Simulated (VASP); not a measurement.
# CaAlSiH (P3m1) in VASP: notebook

The runs below take CaAlSiH through single point, relaxation of shape and atoms at fixed volume, with LDA.

Program: VASP 6.6.1. These are calculated values, not measurements. Logs are shortened: lines on timing, memory, paths and dates and some standing lists are left out, and cuts for length are marked.

**1. The cell of the first run**

It takes space group P3m1 (No. 156, trigonal). The conventional cell has a = 4.105 Å, b = 4.105 Å, c = 4.557 Å, α = 90.00°, β = 90.00°, γ = 120.00°. Within 3.2 Å of Ca (site symmetry 3m) lie 3 H at 2.39 Å and 3 Si at 3.10 Å and 3 Al at 3.15 Å. Within 2.3 Å of Al (site symmetry 3m) lie 1 H at 1.76 Å. Within 3.5 Å of Si (site symmetry 3m) lie 3 Al at 2.42 Å and 6 Ca at 3.10 to 3.49 Å and 6 H at 3.26 to 3.31 Å. Within 2.3 Å of H (site symmetry 3m) lie 1 Al at 1.76 Å.

**2. Single point, LDA (16.63 Å³/atom)**

Contents of INCAR:

```
SYSTEM = CaAlSiH
PREC = Accurate ; ENCUT = 520
EDIFF = 1E-6 ; ISMEAR = 0
SIGMA = 0.02 ; LREAL = .FALSE.
LASPH = .TRUE. ; NELM = 100
ALGO = Normal ; ISIF = 2
LWAVE = .FALSE. ; LCHARG = .TRUE.
GGA = CA ; LELF = .TRUE.
LVHAR = .TRUE. ; NBANDS = 17
```

Contents of KPOINTS:

```
regular mesh
0
G
  12 12 8
  0 0 0
```

Contents of POSCAR:

```
CaAlSiH
1.0
    4.1052945463      0.0000000000      0.0000000000
   -2.0526472731      3.5552893671      0.0000000000
    0.0000000000      0.0000000000      4.5566989316
Ca Al Si H
1 1 1 1
Direct
    0.0000000000      0.0000000000      1.0040349996
    0.6666666667      0.3333333333      0.4607920164
    0.3333333333      0.6666666667      0.5668861049
    0.6666666667      0.3333333333      0.0749868791
```

Potentials or basis: VASP PAW LDA potentials, release 64 (Ca_sv, Al, Si, H).

Started as:

```
> cat potpaw_LDA.64/Ca_sv/POTCAR potpaw_LDA.64/Al/POTCAR potpaw_LDA.64/Si/POTCAR potpaw_LDA.64/H/POTCAR > POTCAR
> mpirun -np 1 vasp_std > vasp.out
```

OUTCAR:

```text
SYSTEM = CaAlSiH
   PREC = Accurate
   ENCUT = 520
   EDIFF = 1E-6
   ISMEAR = 0
   LREAL = .FALSE.
   LASPH = .TRUE.
   NELM = 100
   ISIF = 2
   GGA = CA

 ion  position               nearest neighbor table
   1  0.000  0.000  0.004-   3 3.10   3 3.10   3 3.10   2 3.15   2 3.15   2 3.15
   2  0.667  0.333  0.461-   4 1.76   3 2.42   3 2.42   3 2.42   1 3.15   1 3.15   1 3.15
   3  0.333  0.667  0.567-   2 2.42   2 2.42   2 2.42   1 3.10   1 3.10   1 3.10
   4  0.667  0.333  0.075-   2 1.76

  LATTYP: Found a hexagonal cell.
 ALAT       =     4.1052945463
 C/A-ratio  =     1.1099566378

  Lattice vectors:

 A1 = (   4.1052945463,   0.0000000000,   0.0000000000)
 A2 = (  -2.0526472731,   3.5552893671,   0.0000000000)
 A3 = (   0.0000000000,   0.0000000000,   4.5566989316)

Analysis of symmetry for initial positions (statically):
=====================================================================
 Subroutine PRICEL returns:
 Original cell was already a primitive cell.

 Routine SETGRP: Setting up the symmetry group for a
 hexagonal supercell.

 Subroutine GETGRP returns: Found  6 space group operations
 (whereof  6 operations were pure point group operations)
 out of a pool of 24 trial point group operations.

The static configuration has the point symmetry C_3v.

Analysis of symmetry for dynamics (positions and initial velocities):
=====================================================================
 Subroutine PRICEL returns:
 Original cell was already a primitive cell.

 Routine SETGRP: Setting up the symmetry group for a
 hexagonal supercell.

 Subroutine GETGRP returns: Found  6 space group operations
 (whereof  6 operations were pure point group operations)
 out of a pool of 24 trial point group operations.

The dynamic configuration has the point symmetry C_3v.

 Subroutine INISYM returns: Found  6 space group operations
 (whereof  6 operations are pure point group operations),
 and found     1 'primitive' translations

----------------------------------------------------------------------------------------

                                     Primitive cell

  volume of cell :      66.5073

  direct lattice vectors                    reciprocal lattice vectors
     4.105294546  0.000000000  0.000000000     0.243587881  0.140635529  0.000000000
    -2.052647273  3.555289367  0.000000000     0.000000000  0.281271057  0.000000000
     0.000000000  0.000000000  4.556698932     0.000000000  0.000000000  0.219457115

  length of vectors
     4.105294546  4.105294546  4.556698932     0.281271057  0.281271057  0.219457115

  position of ions in fractional coordinates (direct lattice)
     0.000000000  0.000000000  0.004035000
     0.666666667  0.333333333  0.460792016
     0.333333333  0.666666667  0.566886105
     0.666666667  0.333333333  0.074986879

  ion indices of the primitive-cell ions
   primitive index   ion index
                 1           1
                 2           2
                 3           3
                 4           4

----------------------------------------------------------------------------------------

 KPOINTS: regular mesh

Automatic generation of k-mesh.
 Grid dimensions read from file:
 generate k-points for:   12   12    8

 Generating k-lattice:

  Cartesian coordinates                     Fractional coordinates (reciprocal lattice)
     0.020298990  0.011719627  0.000000000     0.083333333 -0.000000000  0.000000000
     0.000000000  0.023439255  0.000000000     0.000000000  0.083333333  0.000000000
     0.000000000  0.000000000  0.027432139     0.000000000  0.000000000  0.125000000

  Length of vectors
     0.023439255  0.023439255  0.027432139

  Shift w.r.t. Gamma in fractional coordinates (k-lattice)
     0.000000000  0.000000000  0.000000000

 Subroutine IBZKPT returns following result:
 ===========================================

 Found    131 irreducible k-points:

 Following reciprocal coordinates:
            Coordinates               Weight
  0.000000  0.000000  0.000000      1.000000
[... 53 lines left out ...]
      6      -1.7509      2.00000
[... 9 lines left out ...]
     16      11.4872      0.00000
     17      12.4841      0.00000

 k-point     8 :       0.0833    0.0833    0.0000
  band No.  band energies     occupation
      1     -35.3892      2.00000
      2     -16.7781      2.00000
      3     -16.6912      2.00000
      4     -16.6766      2.00000
      5      -4.7812      2.00000
      6       0.5469      2.00000
[... 9 lines left out ...]
     16       9.4398      0.00000
     17      10.0280      0.00000
[... 203 lines left out ...]
      1     -35.3833      2.00000
      2     -16.7645      2.00000
      3     -16.7466      2.00000
      4     -16.7328      2.00000
      5      -2.3619      2.00000
      6      -1.8239      2.00000
[... 9 lines left out ...]
     16      10.6378      0.00000
     17      11.2267      0.00000

 k-point    20 :       0.0000    0.0000    0.1250
  band No.  band energies     occupation
      1     -35.3903      2.00000
      2     -16.7852      2.00000
      3     -16.6719      2.00000
      4     -16.6719      2.00000
      5      -4.9278      2.00000
      6       0.2793      2.00000
[... 9 lines left out ...]
     16       9.2944      0.00000
     17       9.4272      0.00000

 k-point    21 :       0.0833    0.0000    0.1250
  band No.  band energies     occupation
      1     -35.3899      2.00000
      2     -16.7841      2.00000
      3     -16.6787      2.00000
      4     -16.6733      2.00000
      5      -4.8514      2.00000
      6       0.2780      2.00000
[... 9 lines left out ...]
     16       9.2007      0.00000
     17      10.0679      0.00000

 k-point    22 :       0.0000    0.0833    0.1250
  band No.  band energies     occupation
      1     -35.3899      2.00000
      2     -16.7841      2.00000
      3     -16.6786      2.00000
      4     -16.6733      2.00000
      5      -4.8511      2.00000
      6       0.2739      2.00000
[... 9 lines left out ...]
     16       9.4547      0.00000
     17       9.7520      0.00000

 k-point    23 :       0.1667    0.0000    0.1250
  band No.  band energies     occupation
      1     -35.3887      2.00000
      2     -16.7813      2.00000
      3     -16.6969      2.00000
      4     -16.6771      2.00000
      5      -4.6256      2.00000
      6       0.2358      2.00000
[... 9 lines left out ...]
     16       9.4559      0.00000
     17      10.6588      0.00000

 k-point    24 :       0.0000    0.1667    0.1250
  band No.  band energies     occupation
      1     -35.3887      2.00000
      2     -16.7813      2.00000
      3     -16.6969      2.00000
      4     -16.6771      2.00000
      5      -4.6236      2.00000
      6       0.2047      2.00000
[... 9 lines left out ...]
     16       9.8993      0.00000
     17       9.9755      0.00000

 [... further k-points ...]

------------------------ aborting loop because EDIFF is reached ----------------------------------------

  FORCE on cell =-STRESS in cart. coord.  units (eV):
  Direction    XX          YY          ZZ          XY          YZ          ZX
  --------------------------------------------------------------------------------------
  -------------------------------------------------------------------------------------
  Total       -0.5380787     -0.5380787     -0.5522464     -0.0000000      0.0000000     -0.0000000
  in kB      -12.9624413    -12.9624413    -13.3037431     -0.0000000      0.0000000     -0.0000000
  external PRESSURE =     -13.0762086 kB  Pullay stress =       0.0000000 kB

 VOLUME and BASIS-vectors are now :
 -----------------------------------------------------------------------------
  energy-cutoff  :      520.00
  volume of cell :       66.51
      direct lattice vectors                 reciprocal lattice vectors
     4.105294546  0.000000000  0.000000000     0.243587881  0.140635529  0.000000000
    -2.052647273  3.555289367  0.000000000     0.000000000  0.281271057  0.000000000
     0.000000000  0.000000000  4.556698932     0.000000000  0.000000000  0.219457115

 POSITION                                       TOTAL-FORCE (eV/Angst)
 -----------------------------------------------------------------------------------
      0.00000      0.00000      0.01839        -0.000000      0.000000      0.002397
      2.05265      1.18510      2.09969        -0.000000      0.000000      0.004460
     -0.00000      2.37019      2.58313         0.000000      0.000000     -0.002392
      2.05265      1.18510      0.34169         0.000000     -0.000000     -0.004465
 -----------------------------------------------------------------------------------
    total drift:                                0.000000     -0.000000      0.000197

  FREE ENERGIE OF THE ION-ELECTRON SYSTEM (eV)
  ---------------------------------------------------
  free  energy   TOTEN  =       -17.6653584143 eV

  energy  without entropy=      -17.6653584143  energy(sigma->0) =      -17.66535841
```

Wall time 1.9 min (1 thread of Intel Xeon Platinum 8259CL at 2.50GHz (Skylake/Cascade Lake), shared host); peak memory 0.29 GiB.

Results:

* Free energy: -17.6654 eV
* Pressure: -1.3 GPa
* Largest force: 0.004 eV/Å
* Band gap on the k mesh: 0.19 eV (least direct gap 1.12 eV)

Forces on the atoms (eV/Å):
```
Ca   0.000  0.000  0.002
Al   0.000  0.000  0.004
Si   0.000  0.000 -0.002
H    0.000  0.000 -0.004
```

**3. Single point, LDA (17.11 Å³/atom)**

This run uses another cell than the first one, of 17.11 Å³/atom.

Contents of INCAR:

```
SYSTEM = CaAlSiH
PREC = Accurate ; ENCUT = 520
EDIFF = 1E-7 ; ISMEAR = 0
SIGMA = 0.02 ; LREAL = .FALSE.
LASPH = .TRUE. ; NELM = 60
ALGO = Normal ; ISIF = 2
LWAVE = .FALSE. ; LCHARG = .FALSE.
GGA = CA ; NBANDS = 17
```

KPOINTS is that of step 2.

Contents of POSCAR:

```
CaAlSiH
1.0
    4.1226127597      0.0000000000      0.0000000000
   -2.0613063798      3.5702873799      0.0000000000
    0.0000000000      0.0000000000      4.6501025858
Ca Al Si H
1 1 1 1
Direct
    0.0000000000      0.0000000000      1.0010417363
    0.6666666667      0.3333333333      0.4583223904
    0.3333333333      0.6666666667      0.5673395819
    0.6666666667      0.3333333333      0.0799962914
```

Potentials or basis: VASP PAW LDA potentials, release 64 (Ca_sv, Al, Si, H).

Started as:

```
> cat potpaw_LDA.64/Ca_sv/POTCAR potpaw_LDA.64/Al/POTCAR potpaw_LDA.64/Si/POTCAR potpaw_LDA.64/H/POTCAR > POTCAR
> mpirun -np 1 vasp_std > vasp.out
```

Wall time 1.9 min (1 thread of Intel Xeon Platinum 8259CL at 2.50GHz (Skylake/Cascade Lake), shared host); peak memory 0.29 GiB.

It converged, with:

- Free energy: -17.6418 eV
- Pressure: -2.6 GPa
- Largest force: 0.004 eV/Å
- Band gap on the k mesh: 0.23 eV (least direct gap 1.24 eV)

Forces on the atoms (eV/Å):
```
Ca   0.000  0.000  0.002
Al   0.000  0.000  0.004
Si   0.000  0.000 -0.002
H    0.000  0.000 -0.004
```

Levels at points of the mesh, in eV from the valence-band top:
```tsv
k point	band 7	band 8	band 9	band 10	band 11	band 12
(0.00, 0.00, 0.00)	-2.01	-1.04	-1.04	1.40	2.48	2.48
(0.50, 0.00, 0.00)	-3.32	-1.98	-1.01	0.23	1.83	2.25
(0.00, 0.00, 0.50)	-0.54	-0.54	0.00	1.24	1.24	2.04
(0.50, 0.00, 0.50)	-4.85	-2.26	-2.19	0.96	2.53	3.82
```

A k mesh can miss the band edges.

**4. Relaxation of shape and atoms at fixed volume, LDA (15.17 Å³/atom)**

This run uses another cell than the first one, of 15.17 Å³/atom.

Contents of INCAR:

```
SYSTEM = CaAlSiH
PREC = Accurate
ENCUT = 600
EDIFF = 1E-6
ISMEAR = 0
SIGMA = 0.02
LREAL = .False.
LASPH = .True.
NELM = 100
ALGO = Normal
ISIF = 4
LWAVE = .False.
LCHARG = .False.
GGA = CA
IBRION = 2
NSW = 80
EDIFFG = -0.001
```

Contents of KPOINTS:

```
regular mesh
0
Gamma
  12 12 8
  0 0 0
```

Contents of POSCAR:

```
CaAlSiH
1.0
    4.0062344945      0.0000000000      0.0000000000
   -2.0031172472      3.4695008458      0.0000000000
    0.0000000000      0.0000000000      4.3667353959
Ca Al Si H
1 1 1 1
Direct
    0.0000000000      0.0000000000      1.0070628110
    0.6666666667      0.3333333333      0.4641562160
    0.3333333333      0.6666666667      0.5659085710
    0.6666666667      0.3333333333      0.0695724020
```

Started as:

```
> cat potpaw_LDA.64/Ca_sv/POTCAR potpaw_LDA.64/Al/POTCAR potpaw_LDA.64/Si/POTCAR potpaw_LDA.64/H/POTCAR > POTCAR
> mpirun -np 1 vasp_std > vasp.out
```

Wall time 8.3 min (1 thread of Intel Xeon Platinum 8259CL at 2.50GHz (Skylake/Cascade Lake), shared host); peak memory 0.3 GiB.

The run converged. Its results:

* Free energy: -17.6322 eV
* Energy gained by relaxing: 5.9 meV/atom
* Ionic steps: 14
* Pressure after relaxing: 3.3 GPa
* Band gap on the k mesh: zero (bands 9 and 10 overlap by 0.07 eV)

Step by step:
```csv
step,energy change (eV),largest force (eV/Å),pressure (GPa),volume (Å³)
1,0.0000,0.1922,5.37,60.70
2,-0.0084,0.1889,4.94,60.70
3,-0.0156,0.2007,4.07,60.70
4,-0.0203,0.0893,3.78,60.70
5,-0.0211,0.0962,3.60,60.70
6,-0.0224,0.0655,3.45,60.70
7,-0.0229,0.0354,3.29,60.70
8,-0.0232,0.0209,3.29,60.70
9,-0.0234,0.0142,3.29,60.70
10,-0.0234,0.0087,3.24,60.70
11,-0.0234,0.0033,3.25,60.70
12,-0.0234,0.0032,3.25,60.70
13,-0.0234,0.0033,3.26,60.70
14,-0.0234,0.0003,3.25,60.70
```

Final structure:
```yaml
crystal:
  lattice:
    - [4.07476, 0.00000, 0.00000]
    - [-2.03738, 3.52884, 0.00000]
    - [0.00000, 0.00000, 4.22111]
  atoms:
    - { symbol: Ca, position: [0.00000, 0.00000, 0.01430] }
    - { symbol: Al, position: [0.66667, 0.33333, 0.47846] }
    - { symbol: Si, position: [0.33333, 0.66667, 0.55862] }
    - { symbol: H, position: [0.66667, 0.33333, 0.05531] }
```

Levels at points of the mesh, in eV from the Fermi level:
| k point | band 5 | band 6 | band 7 | band 8 | band 9 | band 10 | band 11 | band 12 | band 13 |
| --- | --- | --- | --- | --- | --- | --- | --- | --- | --- |
| (0.00, 0.00, 0.00) | -10.89 | -4.48 | -1.86 | -1.76 | -1.76 | 0.85 | 2.03 | 2.03 | 3.33 |
| (0.50, 0.00, 0.00) | -8.67 | -7.59 | -3.28 | -2.57 | -1.29 | 0.30 | 1.90 | 2.40 | 2.79 |
| (0.00, 0.00, 0.50) | -9.83 | -7.19 | -1.05 | -1.05 | 0.08 | 0.65 | 0.65 | 1.63 | 1.63 |
| (0.50, 0.00, 0.50) | -8.38 | -6.32 | -5.57 | -2.83 | -2.70 | 0.67 | 3.07 | 3.75 | 4.29 |

**5. Relaxation of shape and atoms at fixed volume, LDA (16.63 Å³/atom)**

Contents of INCAR:

```
ALGO = Normal
EDIFF = 1E-7
EDIFFG = -0.001
ENCUT = 600
GGA = CA
IBRION = 2
ISIF = 4
ISMEAR = 0
LASPH = True
LCHARG = False
LREAL = False
LWAVE = False
NELM = 100
NSW = 80
PREC = Accurate
SIGMA = 0.02
```

Contents of KPOINTS:

```
k-points
0
Gamma
  12 12 8
```

Contents of POSCAR:

```
CaAlSiH
1.0
    4.1302165541      0.0000000000      0.0000000000
   -2.0651082770      3.5768724590      0.0000000000
    0.0000000000      0.0000000000      4.5018739778
Ca Al Si H
1 1 1 1
Direct
    0.0000000000      0.0000000000      1.0070628110
    0.6666666667      0.3333333333      0.4641562160
    0.3333333333      0.6666666667      0.5659085710
    0.6666666667      0.3333333333      0.0695724020
```

Started as:

```
> cat potpaw_LDA.64/Ca_sv/POTCAR potpaw_LDA.64/Al/POTCAR potpaw_LDA.64/Si/POTCAR potpaw_LDA.64/H/POTCAR > POTCAR
> mpirun -np 1 vasp_std > vasp.out
```

It took 11 min on 1 thread of Intel Xeon Platinum 8259CL at 2.50GHz (Skylake/Cascade Lake), shared host; peak memory 0.32 GiB.

The run converged. Its results:

```
Free energy               : -17.6662 eV
Energy gained by relaxing : 0.9 meV/atom
Ionic steps               : 11
Pressure after relaxing   : -1.3 GPa
Band gap on the k mesh    : 0.19 eV (least direct gap 1.11 eV)
```

The path:
```csv
step,energy change (eV),largest force (eV/Å),pressure (GPa),volume (Å³)
1,0.0000,0.0757,-1.90,66.51
2,-0.0014,0.0743,-1.77,66.51
3,-0.0027,0.0701,-1.44,66.51
4,-0.0033,0.0298,-1.37,66.51
5,-0.0033,0.0313,-1.33,66.51
6,-0.0034,0.0194,-1.33,66.51
7,-0.0035,0.0031,-1.31,66.51
8,-0.0035,0.0028,-1.31,66.51
9,-0.0035,0.0030,-1.31,66.51
10,-0.0035,0.0013,-1.31,66.51
11,-0.0035,0.0004,-1.31,66.51
```

Final structure:
```cif
data_structure
_symmetry_space_group_name_H-M 'P 1'
_symmetry_Int_Tables_number 1
_cell_length_a 4.1065
_cell_length_b 4.1065
_cell_length_c 4.5540
_cell_angle_alpha 90.000
_cell_angle_beta 90.000
_cell_angle_gamma 120.000
_cell_volume 66.51
loop_
_atom_site_label
_atom_site_type_symbol
_atom_site_fract_x
_atom_site_fract_y
_atom_site_fract_z
_atom_site_occupancy
Ca1 Ca 0.00000 0.00000 0.00429 1
Al1 Al 0.66667 0.33333 0.46102 1
Si1 Si 0.33333 0.66667 0.56663 1
H1 H 0.66667 0.33333 0.07476 1
```

Levels at points of the mesh, in eV from the valence-band top:
| k point | band 5 | band 6 | band 7 | band 8 | band 9 | band 10 | band 11 | band 12 | band 13 |
| --- | --- | --- | --- | --- | --- | --- | --- | --- | --- |
| (0.00, 0.00, 0.00) | -10.30 | -4.59 | -2.01 | -1.20 | -1.20 | 1.29 | 2.38 | 2.38 | 3.27 |
| (0.50, 0.00, 0.00) | -8.20 | -7.04 | -3.34 | -2.12 | -1.10 | 0.19 | 1.86 | 2.32 | 2.36 |
| (0.00, 0.00, 0.50) | -9.53 | -6.80 | -0.66 | -0.66 | 0.00 | 1.11 | 1.11 | 1.94 | 1.94 |
| (0.50, 0.00, 0.50) | -8.00 | -6.16 | -5.02 | -2.37 | -2.34 | 0.88 | 2.62 | 3.80 | 4.00 |

A k mesh can miss the band edges.

**6. Summary**

| task | cell | cutoff (eV) | gap on the mesh (eV) | pressure (GPa) |
| --- | --- | --- | --- | --- |
| single point | a = 4.105, b = 4.105, c = 4.557 Å, angles 90.0, 90.0, 120.0°, 4 atoms, atomic positions A | 520 | 0.19 | -1.3 |
| single point | a = 4.123, b = 4.123, c = 4.650 Å, angles 90.0, 90.0, 120.0°, 4 atoms, atomic positions B | 520 | 0.23 | -2.6 |
| relaxation of shape and atoms at fixed volume | relaxed from a = 4.006, b = 4.006, c = 4.367 Å, angles 90.0, 90.0, 120.0°, 4 atoms, atomic positions C | 600 | none | 3.3 |
| relaxation of shape and atoms at fixed volume | relaxed from a = 4.130, b = 4.130, c = 4.502 Å, angles 90.0, 90.0, 120.0°, 4 atoms, atomic positions C | 600 | 0.19 | -1.3 |

Alike in all rows: level LDA; potentials or basis VASP PAW LDA potentials, release 64 (Ca_sv, Al, Si, H); no spin polarisation; k mesh 12 × 12 × 8; smearing gaussian 0.02 eV.

Total energies depend on the potentials used, so only differences within one code and one set of settings carry meaning.
